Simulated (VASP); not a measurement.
# LiMnTe2 (P3m1) in VASP: single point with PBEsol+U

Aim: the single point of LiMnTe2 with PBEsol+U.

All numbers are computed with VASP 6.6.1; they aren't measurements. Logs are shortened: lines on timing, memory, paths and dates and some standing lists are left out, and cuts for length are marked.

## 1. The cell of the first run

Symmetry: P3m1, No. 156, trigonal system. Conventional cell: a = 4.241 Å, b = 4.241 Å, c = 7.213 Å, α = 90.00°, β = 90.00°, γ = 120.00°. Li (site symmetry 3m) has 6 Te at 2.84 to 3.21 Å within 3.7 Å. Within 3.3 Å of Mn (site symmetry 3m) lie 4 Te at 2.54 to 2.71 Å. Within 3.3 Å of Te (site symmetry 3m) lie 1 Mn at 2.54 Å and 3 Li at 2.84 Å. Within 3.6 Å of Te (site symmetry 3m) lie 3 Mn at 2.71 Å and 3 Li at 3.21 Å.

## 2. Single point, PBEsol+U, collinear spin, ferromagnetic start

File INCAR:

```
SYSTEM = LiMnTe2
ALGO = Normal ; EDIFF = 1E-6
ENCUT = 750 ; GGA = PS
GGA_COMPAT = .False. ; ISIF = 2
ISMEAR = -1 ; ISPIN = 2
LASPH = .True. ; LCHARG = .False.
LDAU = .True. ; LDAUJ = 0 0 0
LDAUL = -1 2 -1 ; LDAUPRINT = 1
LDAUTYPE = 2 ; LDAUU = 0 2 0
LMAXMIX = 4 ; LORBIT = 11
LREAL = .False. ; LWAVE = .False.
MAGMOM = 0 4 0 0 ; NBANDS = 26
NELM = 200 ; PREC = Accurate
SIGMA = 0.03
```

File KPOINTS:

```
k-points
0
Gamma
  9 9 5
  0 0 0
```

File POSCAR:

```
LiMnTe2
1.0
    4.2406759371      0.0000000000      0.0000000000
   -2.1203379686      3.6725330908      0.0000000000
    0.0000000000      0.0000000000      7.2134930000
Li Mn Te
1 1 2
Direct
    0.0000000000      0.0000000000      0.7969710000
    0.3333333333      0.6666666667      0.3487700000
    0.3333333333      0.6666666667      0.9973020000
    0.6666666667      0.3333333333      0.5096570000
```

Potentials or basis: VASP PAW PBE potentials, release 64 (Li_sv, Mn_pv, Te).

The run is started by

```sh
$ cat potpaw_PBE.64/Li_sv/POTCAR potpaw_PBE.64/Mn_pv/POTCAR potpaw_PBE.64/Te/POTCAR > POTCAR
$ mpirun -np 1 vasp_std > vasp.out
```

OUTCAR:

```text
SYSTEM = LiMnTe2
   EDIFF = 1E-6
   ENCUT = 750
   GGA = PS
   ISIF = 2
   ISMEAR = -1
   ISPIN = 2
   LASPH = .True.
   LORBIT = 11
   LREAL = .False.
   NELM = 200
   PREC = Accurate

 ion  position               nearest neighbor table
   1  0.000  0.000  0.797-   3 2.84   3 2.84   3 2.84
   2  0.333  0.667  0.349-   3 2.54   4 2.71   4 2.71   4 2.71
   3  0.333  0.667  0.997-   2 2.54   1 2.84   1 2.84   1 2.84
   4  0.667  0.333  0.510-   2 2.71   2 2.71   2 2.71

  LATTYP: Found a hexagonal cell.
 ALAT       =     4.2406759371
 C/A-ratio  =     1.7010243431

  Lattice vectors:

 A1 = (   4.2406759371,   0.0000000000,   0.0000000000)
 A2 = (  -2.1203379686,   3.6725330908,   0.0000000000)
 A3 = (   0.0000000000,   0.0000000000,   7.2134930000)

Analysis of symmetry for initial positions (statically):
=====================================================================
 Subroutine PRICEL returns:
 Original cell was already a primitive cell.

 Routine SETGRP: Setting up the symmetry group for a
 hexagonal supercell.

 Subroutine GETGRP returns: Found  6 space group operations
 (whereof  6 operations were pure point group operations)
 out of a pool of 24 trial point group operations.

The static configuration has the point symmetry C_3v.

Analysis of symmetry for dynamics (positions and initial velocities):
=====================================================================
 Subroutine PRICEL returns:
 Original cell was already a primitive cell.

 Routine SETGRP: Setting up the symmetry group for a
 hexagonal supercell.

 Subroutine GETGRP returns: Found  6 space group operations
 (whereof  6 operations were pure point group operations)
 out of a pool of 24 trial point group operations.

The dynamic configuration has the point symmetry C_3v.

Analysis of structural, dynamic, and magnetic symmetry:
=====================================================================
 Subroutine PRICEL returns:
 Original cell was already a primitive cell.

 Routine SETGRP: Setting up the symmetry group for a
 hexagonal supercell.

 Subroutine GETGRP returns: Found  6 space group operations
 (whereof  6 operations were pure point group operations)
 out of a pool of 24 trial point group operations.

The overall configuration has the point symmetry C_3v.

 Subroutine INISYM returns: Found  6 space group operations
 (whereof  6 operations are pure point group operations),
 and found     1 'primitive' translations

----------------------------------------------------------------------------------------

                                     Primitive cell

  volume of cell :     112.3431

  direct lattice vectors                    reciprocal lattice vectors
     4.240675937  0.000000000  0.000000000     0.235811464  0.136145812  0.000000000
    -2.120337969  3.672533091  0.000000000     0.000000000  0.272291624  0.000000000
     0.000000000  0.000000000  7.213493000     0.000000000  0.000000000  0.138629094

  length of vectors
     4.240675937  4.240675937  7.213493000     0.272291624  0.272291624  0.138629094

  position of ions in fractional coordinates (direct lattice)
     0.000000000  0.000000000  0.796971000
     0.333333333  0.666666667  0.348770000
     0.333333333  0.666666667  0.997302000
     0.666666667  0.333333333  0.509657000

  ion indices of the primitive-cell ions
   primitive index   ion index
                 1           1
                 2           2
                 3           3
                 4           4

----------------------------------------------------------------------------------------

 KPOINTS: k-points

Automatic generation of k-mesh.
 Grid dimensions read from file:
 generate k-points for:    9    9    5

 Generating k-lattice:

  Cartesian coordinates                     Fractional coordinates (reciprocal lattice)
     0.026201274  0.015127312  0.000000000     0.111111111  0.000000000  0.000000000
     0.000000000  0.030254625  0.000000000     0.000000000  0.111111111  0.000000000
     0.000000000  0.000000000  0.027725819     0.000000000  0.000000000  0.200000000

  Length of vectors
     0.030254625  0.030254625  0.027725819

  Shift w.r.t. Gamma in fractional coordinates (k-lattice)
     0.000000000  0.000000000  0.000000000

 Subroutine IBZKPT returns following result:
 ===========================================

 Found     50 irreducible k-points:

 Following reciprocal coordinates:
            Coordinates               Weight
  0.000000  0.000000  0.000000      1.000000
  0.111111 -0.000000  0.000000      6.000000
  0.222222 -0.000000  0.000000      6.000000
  0.333333  0.000000  0.000000      6.000000
  0.444444 -0.000000  0.000000      6.000000
  0.111111  0.111111  0.000000      6.000000
[... 16 lines left out ...]
  0.222222  0.111111  0.200000     12.000000
 -0.111111  0.333333  0.200000     12.000000
 [... further k-points ...]
   k-points           NKPTS =     50   k-points in BZ     NKDIM =     50   number of bands    NBANDS=     26
   number of dos      NEDOS =    301   number of ions     NIONS =      4
   total plane-waves  NPLWV = 102400
   dimension x,y,z NGX =    40 NGY =   40 NGZ =   64
   dimension x,y,z NGXF=    80 NGYF=   80 NGZF=  128
   ions per type =               1   1   2
   NGX,Y,Z   is equivalent  to a cutoff of  15.68, 15.68, 14.75 a.u.
   NGXF,Y,Z  is equivalent  to a cutoff of  31.36, 31.36, 29.50 a.u.
 SYSTEM =  LiMnTe2
   PREC   = accura    normal or accurate (medium, high low for compatibility)
   ISTART =      0    job   : 0-new  1-cont  2-samecut
   ICHARG =      2    charge: 1-file 2-atom 10-const
   ISPIN  =      2    spin polarized calculation?
   LNONCOLLINEAR =      F non collinear calculations
   LSORBIT =      F    spin-orbit coupling
   LASPH  =      T    aspherical Exc in radial PAW
   ENCUT  =  750.0 eV  55.12 Ry    7.42 a.u.   9.47  9.47 16.11*2*pi/ulx,y,z
   NELM   =    200;   NELMIN=  2; NELMDL= -5     # of ELM steps
   EDIFF  = 0.1E-05   stopping-criterion for ELM
   LREAL  =      F    real-space projection
   EDIFFG = 0.1E-04   stopping-criterion for IOM
   NSW    =      0    number of steps for IOM
   IBRION =     -1    ionic relax: 0-MD 1-quasi-New 2-CG
   NFREE  =      0    steps in history (QN), initial steepest desc. (CG)
   ISIF   =      2    stress and relaxation
   ISYM   =      2    0-nonsym 1-usesym 2-fastsym
   POTIM  = 0.5000    time-step for ionic-motion
   TEBEG  =    0.0;   TEEND  =   0.0 temperature during run
   PSTRESS=    0.0 pullay stress
   NELECT =      28.0000    total number of electrons
   NUPDOWN=      -1.0000    fix difference up-down
   EMIN   =  10.00;   EMAX   =-10.00  energy-range for DOS
   EFERMI =   0.00;   METHOD = LEGACY
   ISMEAR =    -1;   SIGMA  =   0.03  broadening in eV -4-tet -1-fermi 0-gaus
   EFERMI_NEDOS =   21; number of points for ismear=-14 and -15
   IALGO  =     38    algorithm
   IMIX   =      4    mixing-type and parameters
     AMIX     =   0.40;   BMIX     =  1.00
     AMIX_MAG =   1.60;   BMIX_MAG =  1.00
  volume/ion in A,a.u.               =      28.09       189.53
  Fermi-wavevector in a.u.,A,eV,Ry     =   1.030257  1.946903 14.441611  1.061428
  Thomas-Fermi vector in A             =   2.164345
   LORBIT       =     11    0 simple, 1 ext, 2 COOP (PROOUT), +10 PAW based schemes
 LDA+U is selected, type is set to LDAUTYPE =  2
   angular momentum for each species LDAUL =    -1    2   -1
   U (eV)           for each species LDAUU =   0.0  2.0  0.0
   J (eV)           for each species LDAUJ =   0.0  0.0  0.0
   GGA     = PS    functional components
   LHFCALC =     F    Hartree Fock is set to
   AEXX    =    0.0000 exact exchange contribution
   IVDW    =     0    specifies the selected vdW correction
   LEPSILON=     F    determine dielectric tensor
   LRPA    =     F    only Hartree local field effects (RPA)
 spin polarized calculation
  energy-cutoff  :      750.00
  volume of cell :      112.34
 maximum number of plane-waves:      5276
 NGX is ok and might be reduce to    40
   NGX = 19   NGY = 19   NGZ = 33

atom =   2  type =  2  l = 2

 onsite density matrix

spin component  1

  0.9119  0.0000  0.0000  0.0085  0.0000
  0.0000  0.9026  0.0000 -0.0000  0.0085
  0.0000  0.0000  0.8995  0.0000  0.0000
  0.0085 -0.0000  0.0000  0.9026 -0.0000
  0.0000  0.0085  0.0000 -0.0000  0.9119

spin component  2

  0.0555 -0.0000  0.0000 -0.0313 -0.0000
 -0.0000  0.0775 -0.0000 -0.0000 -0.0313
  0.0000 -0.0000  0.1189 -0.0000  0.0000
 -0.0313 -0.0000 -0.0000  0.0775  0.0000
 -0.0000 -0.0313  0.0000  0.0000  0.0555

 occupancies and eigenvectors

  o =  0.0333  v =  0.0000  0.0000  0.0000  0.0000  0.0000  0.7597  0.2106 -0.0000  0.5388  0.2969      0.0000  0.0000  0.0000  0.0000  0.0000  0.0000  0.0000  0.0000  0.0000  0.0000
  o =  0.0333  v =  0.0000  0.0000  0.0000  0.0000  0.0000  0.2969 -0.5388  0.0000  0.2106 -0.7597      0.0000  0.0000  0.0000  0.0000  0.0000  0.0000  0.0000  0.0000  0.0000  0.0000
  o =  0.0997  v =  0.0000  0.0000  0.0000  0.0000  0.0000  0.5387 -0.2974 -0.0000 -0.7595  0.2109      0.0000  0.0000  0.0000  0.0000  0.0000  0.0000  0.0000  0.0000  0.0000  0.0000
  o =  0.0997  v =  0.0000  0.0000  0.0000  0.0000  0.0000  0.2109  0.7595  0.0000 -0.2974 -0.5387      0.0000  0.0000  0.0000  0.0000  0.0000  0.0000  0.0000  0.0000  0.0000  0.0000
  o =  0.1189  v =  0.0000  0.0000  0.0000  0.0000  0.0000  0.0000 -0.0000  1.0000 -0.0000  0.0000      0.0000  0.0000  0.0000  0.0000  0.0000  0.0000  0.0000  0.0000  0.0000  0.0000
  o =  0.8975  v = -0.4752  0.3137  0.0000  0.8007 -0.1862  0.0000  0.0000  0.0000  0.0000  0.0000      0.0000  0.0000  0.0000  0.0000  0.0000  0.0000  0.0000  0.0000  0.0000  0.0000
  o =  0.8975  v = -0.1862 -0.8007 -0.0000  0.3137  0.4752  0.0000  0.0000  0.0000  0.0000  0.0000      0.0000  0.0000  0.0000  0.0000  0.0000  0.0000  0.0000  0.0000  0.0000  0.0000
  o =  0.8995  v =  0.0000 -0.0000  1.0000 -0.0000  0.0000  0.0000  0.0000  0.0000  0.0000  0.0000      0.0000  0.0000  0.0000  0.0000  0.0000  0.0000  0.0000  0.0000  0.0000  0.0000
  o =  0.9169  v = -0.8007 -0.1862 -0.0000 -0.4752 -0.3137  0.0000  0.0000  0.0000  0.0000  0.0000      0.0000  0.0000  0.0000  0.0000  0.0000  0.0000  0.0000  0.0000  0.0000  0.0000
  o =  0.9169  v =  0.3137 -0.4752 -0.0000  0.1862 -0.8007  0.0000  0.0000  0.0000  0.0000  0.0000      0.0000  0.0000  0.0000  0.0000  0.0000  0.0000  0.0000  0.0000  0.0000  0.0000

 number of electron      28.0000001 magnetization       4.1475320

 Free energy of the ion-electron system (eV)
  ---------------------------------------------------
  ext. energy  EPLUGINS =         0.00000000
  ---------------------------------------------------
  free energy    TOTEN  =       -18.65222987 eV

  energy without entropy =      -18.64392416  energy(sigma->0) =      -18.64807702

 E-fermi :   3.4863     XC(G=0):  -8.7980

 val. band max:        3.4780254350   @ k =  -0.1111   0.4444   0.2000
 cond. band min:       3.4929137347   @ k =   0.1111  -0.0000   0.2000
 fundamental gap:      0.0148882998
 Fermi energy:         3.4863248112

 spin component 1

 k-point     1 :       0.0000    0.0000    0.0000
  band No.  band energies     occupation
      1     -46.7453      1.00000
      2     -46.7453      1.00000
      3     -46.6546      1.00000
      4     -41.7632      1.00000
      5      -7.7130      1.00000
      6      -6.6279      1.00000
[... 18 lines left out ...]
     25      11.5545      0.00000
[... 1347 lines left out ...]
      6      -6.5735      1.00000
[... 18 lines left out ...]
     25      11.8180      0.00000
     26      12.8332      0.00000

 [... further k-points ...]

------------------------ aborting loop because EDIFF is reached ----------------------------------------

  FORCE on cell =-STRESS in cart. coord.  units (eV):
  Direction    XX          YY          ZZ          XY          YZ          ZX
  --------------------------------------------------------------------------------------
  -------------------------------------------------------------------------------------
  Total       -0.7993617     -0.7993617      0.6221371      0.0000000      0.0000000     -0.0000000
  in kB      -11.4000698    -11.4000698      8.8725875      0.0000000      0.0000000     -0.0000000
  external PRESSURE =      -4.6425174 kB  Pullay stress =       0.0000000 kB

 VOLUME and BASIS-vectors are now :
 -----------------------------------------------------------------------------
  energy-cutoff  :      750.00
  volume of cell :      112.34
      direct lattice vectors                 reciprocal lattice vectors
     4.240675937  0.000000000  0.000000000     0.235811464  0.136145812  0.000000000
    -2.120337969  3.672533091  0.000000000     0.000000000  0.272291624  0.000000000
     0.000000000  0.000000000  7.213493000     0.000000000  0.000000000  0.138629094

 POSITION                                       TOTAL-FORCE (eV/Angst)
 -----------------------------------------------------------------------------------
      0.00000      0.00000      5.74894        -0.000000     -0.000000     -0.036935
     -0.00000      2.44836      2.51585        -0.000000      0.000000      0.277015
     -0.00000      2.44836      7.19403        -0.000000     -0.000000     -0.397662
      2.12034      1.22418      3.67641         0.000000      0.000000      0.157582
 -----------------------------------------------------------------------------------
    total drift:                                0.000000      0.000000      0.000666

  FREE ENERGIE OF THE ION-ELECTRON SYSTEM (eV)
  ---------------------------------------------------
  free  energy   TOTEN  =       -18.6522298740 eV

  energy  without entropy=      -18.6439241564  energy(sigma->0) =      -18.64807702

 total charge

# of ion       s       p       d       tot
------------------------------------------
    1        2.012   0.042   0.000   2.054
    2        0.296   6.215   4.894  11.406
    3        1.370   2.013   0.015   3.397
    4        1.356   2.069   0.022   3.448
--------------------------------------------------
tot          5.034  10.339   4.932  20.305

 magnetization (x)

# of ion       s       p       d       tot
------------------------------------------
    1        0.002  -0.000   0.000   0.002
    2        0.049   0.052   4.134   4.235
    3       -0.005  -0.223   0.004  -0.223
    4        0.004  -0.092   0.010  -0.078
--------------------------------------------------
tot          0.050  -0.262   4.149   3.937
```

Wall time 20 min (1 thread of Intel Xeon 8259CL, shared host); peak memory 0.66 GiB.

What came out:

| Property | Result |
| --- | --- |
| Free energy | -18.6522 eV |
| Pressure | -0.5 GPa |
| Largest force | 0.398 eV/Å |
| Net moment | 4.15 μB per cell |
| Site moments | Li +0.00; Mn +4.24; Te -0.22, -0.08 μB |
| Valence electrons inside the program's atomic spheres | Li 2.05; Mn 11.41; Te 3.40, 3.45 |

Forces in eV/Å, atoms in the order of the input:
```
Li   0.000  0.000 -0.037
Mn   0.000  0.000  0.277
Te   0.000  0.000 -0.398
Te   0.000  0.000  0.158
```

Eigenvalues of the final occupation matrices:
```tsv
site	spin	trace	eigenvalues
site 2 d	1	4.53	0.90 0.90 0.90 0.92 0.92
site 2 d	2	0.38	0.03 0.03 0.10 0.10 0.12
```

Caveat: the PAW data sets were made with another functional, which shifts forces and pressure a little; spin-orbit coupling is left out, which moves the levels of the heavy elements; a cell with one magnetic atom can't hold antiferromagnetic order, which such compounds often take; the U is typed as a test and isn't derived for this compound.
